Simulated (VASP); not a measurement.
# PrNiC2 (Amm2) in VASP: reference runs

How does PrNiC2 come out in PBE? The cell is run as given.

Program: VASP 6.6.1. These are calculated values, not measurements. Logs are shortened: lines on timing, memory, paths and dates and some standing lists are left out, and cuts for length are marked.

## (1) Starting point

It takes space group Amm2 (No. 38, orthorhombic). The conventional cell has a = 3.909 Å, b = 4.518 Å, c = 6.110 Å, α = 90.00°, β = 90.00°, γ = 90.00°. Around Pr (site symmetry mm2) lie 8 C at 2.77 to 2.79 Å and 6 Ni at 3.06 to 3.08 Å. Ni (site symmetry mm2) has 4 C at 1.96 to 2.01 Å as nearest neighbours. Around C (site symmetry m) lie 1 C at 1.36 Å.

The cell is a database's computed one.

## (2) Single point, PBE, collinear spin, ferromagnetic start

INCAR

```
SYSTEM = PrNiC2
  ALGO = Normal
  EDIFF = 1E-7
  ENCUT = 520
  GGA = PE
  ISIF = 2
  ISMEAR = -1
  ISPIN = 2
  LASPH = .TRUE.
  LCHARG = .FALSE.
  LMAXMIX = 6
  LORBIT = 11
  LREAL = .FALSE.
  LWAVE = .FALSE.
  MAGMOM = 2 1 0 0
  NBANDS = 28
  NELM = 120
  PREC = Accurate
  SIGMA = 0.05
```

KPOINTS

```
k-points
0
G
  7 7 7
  0 0 0
```

POSCAR

```
PrNiC2
1.0
    3.9093890300      0.0000000000      0.0000000000
    0.0000000000      2.2591370843      3.0548319001
    0.0000000000     -2.2591370843      3.0548319001
Pr Ni C
1 1 2
Direct
    0.0000000000      0.0024293400      0.0024293400
    0.5000000000      0.6138842100      0.6138842100
    0.5000000000      0.1540652000      0.4546212500
    0.5000000000      0.4546212500      0.1540652000
```

Potentials or basis: VASP PAW PBE potentials, release 64 (Pr, Ni, C).

Started as:

```sh
> cat potpaw_PBE.64/Pr/POTCAR potpaw_PBE.64/Ni/POTCAR potpaw_PBE.64/C/POTCAR > POTCAR
> mpirun -np 1 vasp_std > vasp.out
```

OUTCAR:

```text
SYSTEM = PrNiC2
   EDIFF = 1E-7
   ENCUT = 520
   GGA = PE
   ISIF = 2
   ISMEAR = -1
   ISPIN = 2
   LASPH = .TRUE.
   LORBIT = 11
   LREAL = .FALSE.
   NELM = 120
   PREC = Accurate

 ion  position               nearest neighbor table
   1  0.000  0.002  0.002-   3 2.77   4 2.77   3 2.77   4 2.77   3 2.79   4 2.79   3 2.79   4 2.79
                             2 3.06   2 3.06   2 3.06   2 3.06   2 3.08   2 3.08
   2  0.500  0.614  0.614-   3 1.96   4 1.96   3 2.01   4 2.01   1 3.06   1 3.06   1 3.06   1 3.06
                             1 3.08   1 3.08
   3  0.500  0.154  0.455-   4 1.36   2 1.96   2 2.01   1 2.77   1 2.77   1 2.79   1 2.79
   4  0.500  0.455  0.154-   3 1.36   2 1.96   2 2.01   1 2.77   1 2.77   1 2.79   1 2.79

  LATTYP: Found a base centered orthorhombic cell.
 ALAT       =     4.5182741686
 B/A-ratio  =     1.3522118340
 C/A-ratio  =     0.8652394441

  Lattice vectors:

 A1 = (   0.0000000000,   2.2591370843,  -3.0548319001)
 A2 = (   0.0000000000,   2.2591370843,   3.0548319001)
 A3 = (   3.9093890300,   0.0000000000,   0.0000000000)

Analysis of symmetry for initial positions (statically):
=====================================================================
 Subroutine PRICEL returns:
 Original cell was already a primitive cell.

 Routine SETGRP: Setting up the symmetry group for a
 base centered orthorhombic supercell.

 Subroutine GETGRP returns: Found  4 space group operations
 (whereof  4 operations were pure point group operations)
 out of a pool of  8 trial point group operations.

The static configuration has the point symmetry C_2v.

Analysis of symmetry for dynamics (positions and initial velocities):
=====================================================================
 Subroutine PRICEL returns:
 Original cell was already a primitive cell.

 Routine SETGRP: Setting up the symmetry group for a
 base centered orthorhombic supercell.

 Subroutine GETGRP returns: Found  4 space group operations
 (whereof  4 operations were pure point group operations)
 out of a pool of  8 trial point group operations.

The dynamic configuration has the point symmetry C_2v.

Analysis of structural, dynamic, and magnetic symmetry:
=====================================================================
 Subroutine PRICEL returns:
 Original cell was already a primitive cell.

 Routine SETGRP: Setting up the symmetry group for a
 base centered orthorhombic supercell.

 Subroutine GETGRP returns: Found  4 space group operations
 (whereof  4 operations were pure point group operations)
 out of a pool of  8 trial point group operations.

The overall configuration has the point symmetry C_2v.

 Subroutine INISYM returns: Found  4 space group operations
 (whereof  4 operations are pure point group operations),
 and found     1 'primitive' translations

----------------------------------------------------------------------------------------

                                     Primitive cell

  volume of cell :      53.9596

  direct lattice vectors                    reciprocal lattice vectors
     3.909389030  0.000000000  0.000000000     0.255794446  0.000000000  0.000000000
     0.000000000  2.259137084  3.054831900     0.000000000  0.221323444  0.163675127
     0.000000000 -2.259137084  3.054831900     0.000000000 -0.221323444  0.163675127

  length of vectors
     3.909389030  3.799433945  3.799433945     0.255794446  0.275270075  0.275270075

  position of ions in fractional coordinates (direct lattice)
     0.000000000  0.002429340  0.002429340
     0.500000000  0.613884210  0.613884210
     0.500000000  0.154065200  0.454621250
     0.500000000  0.454621250  0.154065200

  ion indices of the primitive-cell ions
   primitive index   ion index
                 1           1
                 2           2
                 3           3
                 4           4

----------------------------------------------------------------------------------------

 KPOINTS: k-points

Automatic generation of k-mesh.
 Grid dimensions read from file:
 generate k-points for:    7    7    7

 Generating k-lattice:

  Cartesian coordinates                     Fractional coordinates (reciprocal lattice)
     0.036542064  0.000000000  0.000000000     0.142857143  0.000000000  0.000000000
[... 39 lines left out ...]
  0.428571  0.285714  0.142857      8.000000
 [... further k-points ...]
   k-points           NKPTS =     64   k-points in BZ     NKDIM =     64   number of bands    NBANDS=     28
   number of dos      NEDOS =    301   number of ions     NIONS =      4
   total plane-waves  NPLWV =  23520
   dimension x,y,z NGX =    30 NGY =   28 NGZ =   28
   dimension x,y,z NGXF=    60 NGYF=   56 NGZF=   56
   ions per type =               1   1   2
   NGX,Y,Z   is equivalent  to a cutoff of  12.76, 12.25, 12.25 a.u.
   NGXF,Y,Z  is equivalent  to a cutoff of  25.51, 24.50, 24.50 a.u.
 SYSTEM =  PrNiC2
   PREC   = accura    normal or accurate (medium, high low for compatibility)
   ISTART =      0    job   : 0-new  1-cont  2-samecut
   ICHARG =      2    charge: 1-file 2-atom 10-const
   ISPIN  =      2    spin polarized calculation?
   LNONCOLLINEAR =      F non collinear calculations
   LSORBIT =      F    spin-orbit coupling
   LASPH  =      T    aspherical Exc in radial PAW
   ENCUT  =  520.0 eV  38.22 Ry    6.18 a.u.   7.27  7.06  7.06*2*pi/ulx,y,z
   NELM   =    120;   NELMIN=  2; NELMDL= -5     # of ELM steps
   EDIFF  = 0.1E-06   stopping-criterion for ELM
   LREAL  =      F    real-space projection
   EDIFFG = 0.1E-05   stopping-criterion for IOM
   NSW    =      0    number of steps for IOM
   IBRION =     -1    ionic relax: 0-MD 1-quasi-New 2-CG
   NFREE  =      0    steps in history (QN), initial steepest desc. (CG)
   ISIF   =      2    stress and relaxation
   ISYM   =      2    0-nonsym 1-usesym 2-fastsym
   POTIM  = 0.5000    time-step for ionic-motion
   TEBEG  =    0.0;   TEEND  =   0.0 temperature during run
   PSTRESS=    0.0 pullay stress
   NELECT =      31.0000    total number of electrons
   NUPDOWN=      -1.0000    fix difference up-down
   EMIN   =  10.00;   EMAX   =-10.00  energy-range for DOS
   EFERMI =   0.00;   METHOD = LEGACY
   ISMEAR =    -1;   SIGMA  =   0.05  broadening in eV -4-tet -1-fermi 0-gaus
   EFERMI_NEDOS =   21; number of points for ismear=-14 and -15
   IALGO  =     38    algorithm
   IMIX   =      4    mixing-type and parameters
     AMIX     =   0.40;   BMIX     =  1.00
     AMIX_MAG =   1.60;   BMIX_MAG =  1.00
  volume/ion in A,a.u.               =      13.49        91.03
  Fermi-wavevector in a.u.,A,eV,Ry     =   1.360940  2.571805 25.200153  1.852159
  Thomas-Fermi vector in A             =   2.487559
   LORBIT       =     11    0 simple, 1 ext, 2 COOP (PROOUT), +10 PAW based schemes
   GGA     = PE    functional components
   LHFCALC =     F    Hartree Fock is set to
   AEXX    =    0.0000 exact exchange contribution
   IVDW    =     0    specifies the selected vdW correction
   LEPSILON=     F    determine dielectric tensor
   LRPA    =     F    only Hartree local field effects (RPA)
 spin polarized calculation
  energy-cutoff  :      520.00
  volume of cell :       53.96
 maximum number of plane-waves:      1478
 NGX is ok and might be reduce to    30
   NGX = 15   NGY = 15   NGZ = 15

 number of electron      30.9999997 magnetization      -0.0015551

 number of electron      30.9999997 magnetization       0.0090273

 Free energy of the ion-electron system (eV)
  ---------------------------------------------------
  ext. energy  EPLUGINS =         0.00000000
  ---------------------------------------------------
  free energy    TOTEN  =       -29.92673254 eV

  energy without entropy =      -29.80413970  energy(sigma->0) =      -29.86543612

 E-fermi :   7.8965     XC(G=0): -11.5801

 val. band max:        7.8956644664   @ k =   0.2857   0.4286   0.4286
 cond. band min:       7.8991127863   @ k =   0.0000   0.2857   0.0000
 fundamental gap:      0.0034483199
 Fermi energy:         7.8965409058

 spin component 1

 k-point     1 :       0.0000    0.0000    0.0000
  band No.  band energies     occupation
      1     -27.8460      1.00000
      2      -9.8803      1.00000
      3      -9.7404      1.00000
      4      -9.6957      1.00000
      5      -7.5274      1.00000
      6       0.0330      1.00000
[... 709 lines left out ...]
     26      13.2339      0.00000
     27      14.1208      0.00000

 [... further k-points ...]

 spin component 2

 k-point     1 :       0.0000    0.0000    0.0000
  band No.  band energies     occupation
      1     -27.8504      1.00000
      2      -9.9194      1.00000
      3      -9.7231      1.00000
      4      -9.7043      1.00000
      5      -7.5269      1.00000
      6       0.0446      1.00000
[... 709 lines left out ...]
     26      13.2561      0.00000
     27      14.1227      0.00000

 [... further k-points ...]

 [bands above 27 left out]

------------------------ aborting loop because EDIFF is reached ----------------------------------------

  FORCE on cell =-STRESS in cart. coord.  units (eV):
  Direction    XX          YY          ZZ          XY          YZ          ZX
  --------------------------------------------------------------------------------------
  -------------------------------------------------------------------------------------
  Total       -1.9948026      0.0428946     -1.1949276      0.0000000      0.0000000      0.0000000
  in kB      -59.2299997      1.2736342    -35.4799809      0.0000000      0.0000000      0.0000000
  external PRESSURE =     -31.1454488 kB  Pullay stress =       0.0000000 kB

 VOLUME and BASIS-vectors are now :
 -----------------------------------------------------------------------------
  energy-cutoff  :      520.00
  volume of cell :       53.96
      direct lattice vectors                 reciprocal lattice vectors
     3.909389030  0.000000000  0.000000000     0.255794446  0.000000000  0.000000000
     0.000000000  2.259137084  3.054831900     0.000000000  0.221323444  0.163675127
     0.000000000 -2.259137084  3.054831900     0.000000000 -0.221323444  0.163675127

 POSITION                                       TOTAL-FORCE (eV/Angst)
 -----------------------------------------------------------------------------------
      0.00000      0.00000      0.01484         0.000000      0.000000      0.085303
      1.95469      0.00000      3.75063         0.000000      0.000000      0.202243
      1.95469     -0.67900      1.85943         0.000000     -0.665607     -0.143773
      1.95469      0.67900      1.85943         0.000000      0.665607     -0.143773
 -----------------------------------------------------------------------------------
    total drift:                                0.000000     -0.000000     -0.000563

  FREE ENERGIE OF THE ION-ELECTRON SYSTEM (eV)
  ---------------------------------------------------
  free  energy   TOTEN  =       -29.9267325401 eV

  energy  without entropy=      -29.8041396987  energy(sigma->0) =      -29.86543612

 total charge

# of ion       s       p       d       f       tot
--------------------------------------------------
    1        1.949   5.364   0.528   2.068   9.908
    2        0.509   0.662   8.382   0.000   9.553
    3        0.877   1.577   0.000   0.000   2.454
    4        0.877   1.577   0.000   0.000   2.454
--------------------------------------------------
tot          4.212   9.181   8.909   2.068  24.370

 magnetization (x)

# of ion       s       p       d       f       tot
--------------------------------------------------
    1       -0.001  -0.002  -0.015   0.032   0.014
    2       -0.000  -0.005   0.038   0.000   0.032
    3       -0.000   0.001   0.000   0.000   0.001
    4       -0.000   0.001   0.000   0.000   0.001
--------------------------------------------------
tot         -0.002  -0.004   0.023   0.032   0.048
```

It took 22 min on 1 thread of Intel Xeon Platinum 8488C (Sapphire Rapids), shared host; peak memory 0.31 GiB.

Results:

```
Free energy                                           : -29.9267 eV
Pressure                                              : -3.1 GPa
Largest force                                         : 0.681 eV/Å
Band gap on the k mesh                                : none (metal or under the smearing width)
Net moment                                            : 0.01 μB per cell
Site moments                                          : Pr +0.01; Ni +0.03; C +0.00 μB
Valence electrons inside the program's atomic spheres : Pr 9.91; Ni 9.55; C 2.45
```

Forces on the atoms (eV/Å):
```
Pr   0.000  0.000  0.085
Ni   0.000  0.000  0.202
C    0.000 -0.666 -0.144
C    0.000  0.666 -0.144
```

Stress tensor (GPa, compression positive):
```
-5.92  0.00  0.00
 0.00  0.13  0.00
 0.00  0.00 -3.55
```

Caveat: the magnetic or orbital state may not be the lowest; the starting moments collapsed, and a magnetic state may lie lower; spin-orbit coupling is left out, which moves the levels of the heavy elements; without U or exact exchange the f levels are misplaced, which can shift volumes.
